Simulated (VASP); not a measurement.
Nb4GaSe8:

```xyz
13
Lattice="0.0000 5.2100 5.2100 5.2100 0.0000 5.2100 5.2100 5.2100 0.0000" Properties=species:S:1:pos:R:3 pbc="T T T"
Nb    4.1357    4.1357    4.1357
Nb    4.1357    6.2843    6.2843
Nb    6.2843    6.2843    4.1357
Nb    6.2843    4.1357    6.2843
Ga    0.0000    0.0000    0.0000
Se    6.6240    6.6240    6.6240
Se    6.6240    3.7960    3.7960
Se    3.7960    3.7960    6.6240
Se    3.7960    6.6240    3.7960
Se    1.4004    1.4004    1.4004
Se    1.4004    3.8096    3.8096
Se    3.8096    3.8096    1.4004
Se    3.8096    1.4004    3.8096
```

| Property | Result |
| --- | --- |
| Program | VASP 6.6.1 |
| Task | relaxation of cell and atoms |
| Functional | PBE |
| Potentials or basis | VASP PAW PBE potentials, release 64 (Nb_pv, Ga, Se) |
| Cutoff | 300 eV |
| k mesh | 3 × 3 × 3 |
| Occupations | methfessel-paxton, width 0.1 eV |
| Spin | no spin polarisation |

At the start: pressure 3.2 GPa; volume 21.76 Å³/atom.

**Question.** Where does the relaxation end?

**Answer.** Over 7 steps the energy falls by 7.4 meV/atom and the volume is 22.55 Å³/atom (+3.6 %); space group F-43m (No. 216, to 0.05 Å).

The path:
| step | energy change (eV) | largest force (eV/Å) | pressure (GPa) | volume (Å³) |
| --- | --- | --- | --- | --- |
| 1 | 0.0000 | 0.2296 | 3.18 | 282.84 |
| 2 | 0.0498 | 0.8534 | -3.41 | 300.87 |
| 3 | -0.0774 | 0.2722 | 0.07 | 290.53 |
| 4 | -0.0925 | 0.1298 | 0.01 | 292.09 |
| 5 | -0.0949 | 0.0853 | -0.01 | 293.03 |
| 6 | -0.0961 | 0.0191 | 0.01 | 293.10 |
| 7 | -0.0961 | 0.0073 | 0.03 | 293.12 |

Final structure:
```
CELL_PARAMETERS angstrom
0.00000 5.27234 5.27234
5.27234 0.00000 5.27234
5.27234 5.27234 0.00000
ATOMIC_POSITIONS crystal
Nb 0.39719 0.39719 0.39719
Nb 0.80843 0.39719 0.39719
Nb 0.39719 0.39719 0.80843
Nb 0.39719 0.80843 0.39719
Ga 0.00000 0.00000 0.00000
Se 0.63481 0.63481 0.63481
Se 0.09557 0.63481 0.63481
Se 0.63481 0.63481 0.09557
Se 0.63481 0.09557 0.63481
Se 0.13533 0.13533 0.13533
Se 0.59401 0.13533 0.13533
Se 0.13533 0.13533 0.59401
Se 0.13533 0.59401 0.13533
```

Time and hardware: the PBE cell relaxation behind this (13 atoms in its input) took 69 s (wall time) on 4 MPI ranks of Intel Xeon Platinum 8488C (Sapphire Rapids). Launch command: `mpirun -np 4 vasp_std > vasp.out`. The host was shared, so the time is rough.
